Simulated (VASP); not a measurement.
# GaN (P6_3mc) in VASP: settings compared

Aim: see how the results for GaN move with the level of theory and the settings. Levels: PBE, BLYP+D4, BLYP+D3(BJ). Tasks: single point.

Program: VASP 6.6.1. These are calculated values, not measurements. Logs are shortened: lines on timing, memory, paths and dates and some standing lists are left out, and cuts for length are marked.

**Experimental background.**

“Studying electronic properties in GaN without electrical contacts using γ-γ vs e−-γ Perturbed Angular Correlations”, 2019, pmc:6823545 quotes, for a bulk crystal of GaN: band gap 3.503 ± 0.005 eV (direct).

How close the calculation comes is told below.

## Step 1: The cell of the first run

It takes space group P6_3mc (No. 186, hexagonal). Conventional cell: a = 3.180 Å, b = 3.180 Å, c = 5.166 Å, α = 90.00°, β = 90.00°, γ = 120.00°. Within 2.6 Å of Ga (site symmetry 3m) lie 4 N at 1.94 to 1.95 Å. Within 2.6 Å of N (site symmetry 3m) lie 4 Ga at 1.94 to 1.95 Å.

## Step 2: Single point, PBE

The input, INCAR:

```
ALGO = Normal
EDIFF = 1E-7
ENCUT = 520
GGA = PE
ISIF = 2
ISMEAR = 0
LASPH = T
LCHARG = F
LREAL = F
LWAVE = F
NBANDS = 26
NELM = 80
PREC = Accurate
SIGMA = 0.028999999999999998
```

The input, KPOINTS:

```
k-points
0
Gamma
  10 10 5
```

The input, POSCAR:

```
GaN
1.0
    3.1800000000      0.0000000000      0.0000000000
   -1.5900000000      2.7539607840      0.0000000000
    0.0000000000      0.0000000000      5.1660000000
Ga N
2 2
Direct
    0.6666666667      0.3333333333      0.5000000000
    0.3333333333      0.6666666667      0.0000000000
    0.6666666667      0.3333333333      0.8750000000
    0.3333333333      0.6666666667      0.3750000000
```

Potentials or basis: VASP PAW PBE potentials, release 64 (Ga_d, N).

Launch:

```bash
> cat potpaw_PBE.64/Ga_d/POTCAR potpaw_PBE.64/N/POTCAR > POTCAR
> mpirun -np 1 vasp_std > vasp.out
```

OUTCAR:

```text
EDIFF = 1E-7
   ENCUT = 520
   GGA = PE
   ISIF = 2
   ISMEAR = 0
   LASPH = T
   LREAL = F
   NELM = 80
   PREC = Accurate

 ion  position               nearest neighbor table
   1  0.667  0.333  0.500-   3 1.94   4 1.95   4 1.95   4 1.95
   2  0.333  0.667  0.000-   4 1.94   3 1.95   3 1.95   3 1.95
   3  0.667  0.333  0.875-   1 1.94   2 1.95   2 1.95   2 1.95
   4  0.333  0.667  0.375-   2 1.94   1 1.95   1 1.95   1 1.95

  LATTYP: Found a hexagonal cell.
 ALAT       =     3.1800000000
 C/A-ratio  =     1.6245283019

  Lattice vectors:

 A1 = (   3.1800000000,   0.0000000000,   0.0000000000)
 A2 = (  -1.5900000000,   2.7539607840,   0.0000000000)
 A3 = (   0.0000000000,   0.0000000000,   5.1660000000)

Analysis of symmetry for initial positions (statically):
=====================================================================
 Subroutine PRICEL returns:
 Original cell was already a primitive cell.

 Routine SETGRP: Setting up the symmetry group for a
 hexagonal supercell.

 Subroutine GETGRP returns: Found 12 space group operations
 (whereof  6 operations were pure point group operations)
 out of a pool of 24 trial point group operations.

The static configuration has the point symmetry C_3v.
 The point group associated with its full space group is C_6v.

Analysis of symmetry for dynamics (positions and initial velocities):
=====================================================================
 Subroutine PRICEL returns:
 Original cell was already a primitive cell.

 Routine SETGRP: Setting up the symmetry group for a
 hexagonal supercell.

 Subroutine GETGRP returns: Found 12 space group operations
 (whereof  6 operations were pure point group operations)
 out of a pool of 24 trial point group operations.

The dynamic configuration has the point symmetry C_3v.
 The point group associated with its full space group is C_6v.

 Subroutine INISYM returns: Found 12 space group operations
 (whereof  6 operations are pure point group operations),
 and found     1 'primitive' translations

----------------------------------------------------------------------------------------

                                     Primitive cell

  volume of cell :      45.2417

  direct lattice vectors                    reciprocal lattice vectors
     3.180000000  0.000000000  0.000000000     0.314465409  0.181556688  0.000000000
    -1.590000000  2.753960784  0.000000000     0.000000000  0.363113377  0.000000000
     0.000000000  0.000000000  5.166000000     0.000000000  0.000000000  0.193573364

  length of vectors
     3.180000000  3.180000000  5.166000000     0.363113377  0.363113377  0.193573364

  position of ions in fractional coordinates (direct lattice)
     0.666666667  0.333333333  0.500000000
     0.333333333  0.666666667  0.000000000
     0.666666667  0.333333333  0.875000000
     0.333333333  0.666666667  0.375000000

  ion indices of the primitive-cell ions
   primitive index   ion index
                 1           1
                 2           2
                 3           3
                 4           4

----------------------------------------------------------------------------------------

 KPOINTS: k-points

Automatic generation of k-mesh.
 Grid dimensions read from file:
 generate k-points for:   10   10    5

 Generating k-lattice:

  Cartesian coordinates                     Fractional coordinates (reciprocal lattice)
     0.031446541  0.018155669  0.000000000     0.100000000 -0.000000000  0.000000000
     0.000000000  0.036311338  0.000000000     0.000000000  0.100000000  0.000000000
     0.000000000  0.000000000  0.038714673     0.000000000  0.000000000  0.200000000

  Length of vectors
     0.036311338  0.036311338  0.038714673

  Shift w.r.t. Gamma in fractional coordinates (k-lattice)
     0.000000000  0.000000000  0.000000000

 Subroutine IBZKPT returns following result:
 ===========================================

 Found     42 irreducible k-points:

 Following reciprocal coordinates:
            Coordinates               Weight
  0.000000  0.000000  0.000000      1.000000
  0.100000  0.000000  0.000000      6.000000
  0.200000  0.000000  0.000000      6.000000
  0.300000  0.000000  0.000000      6.000000
  0.400000 -0.000000  0.000000      6.000000
  0.500000  0.000000  0.000000      3.000000
[... 16 lines left out ...]
  0.300000  0.100000  0.200000     24.000000
  0.400000  0.100000  0.200000     24.000000
 [... further k-points ...]
   k-points           NKPTS =     42   k-points in BZ     NKDIM =     42   number of bands    NBANDS=     26
   number of dos      NEDOS =    301   number of ions     NIONS =      4
   total plane-waves  NPLWV =  23040
   dimension x,y,z NGX =    24 NGY =   24 NGZ =   40
   dimension x,y,z NGXF=    48 NGYF=   48 NGZF=   80
   ions per type =               2   2
   NGX,Y,Z   is equivalent  to a cutoff of  12.55, 12.55, 12.87 a.u.
   NGXF,Y,Z  is equivalent  to a cutoff of  25.09, 25.09, 25.74 a.u.
 SYSTEM =  unknown system
   PREC   = accura    normal or accurate (medium, high low for compatibility)
   ISTART =      0    job   : 0-new  1-cont  2-samecut
   ICHARG =      2    charge: 1-file 2-atom 10-const
   ISPIN  =      1    spin polarized calculation?
   LNONCOLLINEAR =      F non collinear calculations
   LSORBIT =      F    spin-orbit coupling
   LASPH  =      T    aspherical Exc in radial PAW
   ENCUT  =  520.0 eV  38.22 Ry    6.18 a.u.   5.91  5.91  9.61*2*pi/ulx,y,z
   NELM   =     80;   NELMIN=  2; NELMDL= -5     # of ELM steps
   EDIFF  = 0.1E-06   stopping-criterion for ELM
   LREAL  =      F    real-space projection
   EDIFFG = 0.1E-05   stopping-criterion for IOM
   NSW    =      0    number of steps for IOM
   IBRION =     -1    ionic relax: 0-MD 1-quasi-New 2-CG
   NFREE  =      0    steps in history (QN), initial steepest desc. (CG)
   ISIF   =      2    stress and relaxation
   ISYM   =      2    0-nonsym 1-usesym 2-fastsym
   POTIM  = 0.5000    time-step for ionic-motion
   TEBEG  =    0.0;   TEEND  =   0.0 temperature during run
   PSTRESS=    0.0 pullay stress
   NELECT =      36.0000    total number of electrons
   NUPDOWN=      -1.0000    fix difference up-down
   EMIN   =  10.00;   EMAX   =-10.00  energy-range for DOS
   EFERMI =   0.00;   METHOD = LEGACY
   ISMEAR =     0;   SIGMA  =   0.03  broadening in eV -4-tet -1-fermi 0-gaus
   EFERMI_NEDOS =   21; number of points for ismear=-14 and -15
   IALGO  =     38    algorithm
   IMIX   =      4    mixing-type and parameters
     AMIX     =   0.40;   BMIX     =  1.00
     AMIX_MAG =   1.60;   BMIX_MAG =  1.00
  volume/ion in A,a.u.               =      11.31        76.33
  Fermi-wavevector in a.u.,A,eV,Ry     =   1.517036  2.866782 31.312427  2.301398
  Thomas-Fermi vector in A             =   2.626345
   LORBIT       =      0    0 simple, 1 ext, 2 COOP (PROOUT), +10 PAW based schemes
   GGA     = PE    functional components
   LHFCALC =     F    Hartree Fock is set to
   AEXX    =    0.0000 exact exchange contribution
   IVDW    =     0    specifies the selected vdW correction
   LEPSILON=     F    determine dielectric tensor
   LRPA    =     F    only Hartree local field effects (RPA)
 non-spin polarized calculation
 Gauss-broadening in eV      SIGMA  =   0.03
  energy-cutoff  :      520.00
  volume of cell :       45.24
 maximum number of plane-waves:      1236
 NGX is ok and might be reduce to    24
   NGX = 11   NGY = 11   NGZ = 19

 number of electron      36.0000002 magnetization

 Free energy of the ion-electron system (eV)
  ---------------------------------------------------
  ext. energy  EPLUGINS =         0.00000000
  ---------------------------------------------------
  free energy    TOTEN  =       -24.28500349 eV

  energy without entropy =      -24.28500349  energy(sigma->0) =      -24.28500349

 E-fermi :   5.6100     XC(G=0): -11.7222

 val. band max:        5.4321943432   @ k =   0.0000   0.0000   0.0000
 cond. band min:       7.4049437449   @ k =   0.0000   0.0000   0.0000
 fundamental gap:      1.9727494017
 Fermi energy:         5.6099837257

 k-point     1 :       0.0000    0.0000    0.0000
  band No.  band energies     occupation
      1     -10.6379      2.00000
      2      -9.6779      2.00000
      3      -8.0238      2.00000
      4      -8.0025      2.00000
      5      -8.0025      2.00000
      6      -7.9379      2.00000
[... 18 lines left out ...]
     25      17.2022      0.00000
     26      17.2022      0.00000

 k-point     2 :       0.1000    0.0000    0.0000
  band No.  band energies     occupation
      1     -10.5388      2.00000
      2      -9.6526      2.00000
      3      -8.0114      2.00000
      4      -7.9882      2.00000
      5      -7.9735      2.00000
      6      -7.9265      2.00000
[... 18 lines left out ...]
     25      16.7869      0.00000
     26      17.4170      0.00000

 k-point     3 :       0.2000    0.0000    0.0000
  band No.  band energies     occupation
      1     -10.2804      2.00000
      2      -9.5957      2.00000
      3      -7.9787      2.00000
      4      -7.9571      2.00000
      5      -7.9065      2.00000
      6      -7.8660      2.00000
[... 18 lines left out ...]
     25      16.9876      0.00000
     26      17.8844      0.00000

 k-point     4 :       0.3000    0.0000    0.0000
  band No.  band energies     occupation
      1      -9.9788      2.00000
      2      -9.5436      2.00000
      3      -7.9545      2.00000
      4      -7.9347      2.00000
      5      -7.8613      2.00000
      6      -7.8026      2.00000
[... 18 lines left out ...]
     25      16.9595      0.00000
     26      18.5607      0.00000
[... 496 lines left out ...]
      1     -10.0001      2.00000
      2      -9.5776      2.00000
      3      -7.9522      2.00000
      4      -7.9393      2.00000
      5      -7.8877      2.00000
      6      -7.8565      2.00000
[... 18 lines left out ...]
     25      16.5893      0.00000
     26      18.0458      0.00000

 k-point    23 :       0.3000    0.1000    0.2000
  band No.  band energies     occupation
      1      -9.7749      2.00000
      2      -9.5298      2.00000
      3      -7.9458      2.00000
      4      -7.9266      2.00000
      5      -7.8603      2.00000
      6      -7.7974      2.00000
[... 18 lines left out ...]
     25      16.8739      0.00000
     26      18.4836      0.00000

 k-point    24 :       0.4000    0.1000    0.2000
  band No.  band energies     occupation
      1      -9.6582      2.00000
      2      -9.5105      2.00000
      3      -7.9538      2.00000
      4      -7.9197      2.00000
      5      -7.8491      2.00000
      6      -7.7906      2.00000
[... 18 lines left out ...]
     25      17.3904      0.00000
     26      18.8705      0.00000

 [... further k-points ...]
[... 5 lines left out ...]
  --------------------------------------------------------------------------------------
  -------------------------------------------------------------------------------------
  Total        1.8715647      1.8715647      2.4846485      0.0000000      0.0000000      0.0000000
  in kB       66.2790330     66.2790330     87.9905971      0.0000000      0.0000000      0.0000000
  external PRESSURE =      73.5162211 kB  Pullay stress =       0.0000000 kB

 VOLUME and BASIS-vectors are now :
 -----------------------------------------------------------------------------
  energy-cutoff  :      520.00
  volume of cell :       45.24
      direct lattice vectors                 reciprocal lattice vectors
     3.180000000  0.000000000  0.000000000     0.314465409  0.181556688  0.000000000
    -1.590000000  2.753960784  0.000000000     0.000000000  0.363113377  0.000000000
     0.000000000  0.000000000  5.166000000     0.000000000  0.000000000  0.193573364

 POSITION                                       TOTAL-FORCE (eV/Angst)
 -----------------------------------------------------------------------------------
      1.59000      0.91799      2.58300         0.000000     -0.000000     -0.134577
     -0.00000      1.83597      0.00000        -0.000000      0.000000     -0.134577
      1.59000      0.91799      4.52025         0.000000     -0.000000      0.134577
     -0.00000      1.83597      1.93725        -0.000000     -0.000000      0.134577
 -----------------------------------------------------------------------------------
    total drift:                               -0.000001     -0.000001     -0.000254

  FREE ENERGIE OF THE ION-ELECTRON SYSTEM (eV)
  ---------------------------------------------------
  free  energy   TOTEN  =       -24.2850034936 eV

  energy  without entropy=      -24.2850034936  energy(sigma->0) =      -24.28500349
```

Run time: 18 s. Hardware: 1 thread of Intel Xeon 6975P-C (Granite Rapids), shared host; peak memory 0.18 GiB.

What came out:

```
Free energy            : -24.2850 eV
Pressure               : 7.4 GPa
Largest force          : 0.135 eV/Å
Band gap on the k mesh : 1.97 eV, direct
```

Forces on the atoms (eV/Å):
```
Ga   0.000  0.000 -0.135
Ga   0.000  0.000 -0.135
N    0.000  0.000  0.135
N    0.000  0.000  0.135
```

As with any semilocal functional, this PBE gap is likely too small.

## Step 3: Single point, BLYP+D4

This run uses another cell than the first one, of 11.38 Å³/atom, 1.006 times its volume.

The input, INCAR:

```
SYSTEM = GaN
AGGAC = 1.0
AGGAX = 1.0
ALDAC = 0.0
ALDAX = 1.0
ALGO = Normal
EDIFF = 1E-6
ENCUT = 520
GGA = B5
ISIF = 2
ISMEAR = -1
IVDW = 13
LASPH = .True.
LCHARG = .False.
LREAL = .False.
LWAVE = .False.
NBANDS = 26
NELM = 80
PREC = Accurate
SIGMA = 0.05
VDW_A1 = 0.44488865
VDW_A2 = 4.0933009
VDW_S6 = 1.0
VDW_S8 = 2.34076671
```

The input, KPOINTS:

```
k-points
0
Gamma
  10 10 5
  0 0 0
```

The input, POSCAR:

```
GaN
1.0
    3.1815870669      0.0000000000      0.0000000000
   -1.5907935334      2.7553352243      0.0000000000
    0.0000000000      0.0000000000      5.1940421719
Ga N
2 2
Direct
    0.6666666667      0.3333333333      0.4994547767
    0.3333333333      0.6666666667     -0.0005452233
    0.6666666667      0.3333333333      0.8755452233
    0.3333333333      0.6666666667      0.3755452233
```

Potentials or basis: VASP PAW PBE potentials, release 64 (Ga_d, N).

Launch:

```bash
> cat potpaw_PBE.64/Ga_d/POTCAR potpaw_PBE.64/N/POTCAR > POTCAR
> mpirun -np 1 vasp_std > vasp.out
```

Run time: 23 s. Hardware: 1 thread of Intel Xeon 6975P-C (Granite Rapids), shared host; peak memory 0.18 GiB.

It converged, with:

* Free energy: -24.9821 eV
* Pressure: 1.5 GPa
* Largest force: 0.004 eV/Å
* Band gap on the k mesh: 2.01 eV, direct
* Dispersion energy per atom: -0.767 eV

Forces in eV/Å, atoms in the order of the input:
```
Ga   0.000  0.000  0.004
Ga   0.000  0.000  0.004
N    0.000  0.000 -0.004
N    0.000  0.000 -0.004
```

Levels at points of the mesh, in eV from the valence-band top:
```csv
k point,band 16,band 17,band 18,band 19,band 20,band 21
"(0.00, 0.00, 0.00)",-0.06,0.00,0.00,2.01,4.33,9.29
"(0.50, 0.00, 0.00)",-2.71,-2.16,-0.99,5.24,5.62,6.17
```

Caveat: the PAW data sets were made with another functional, which shifts forces and pressure a little.

(Part 1 of 2 ends here.)
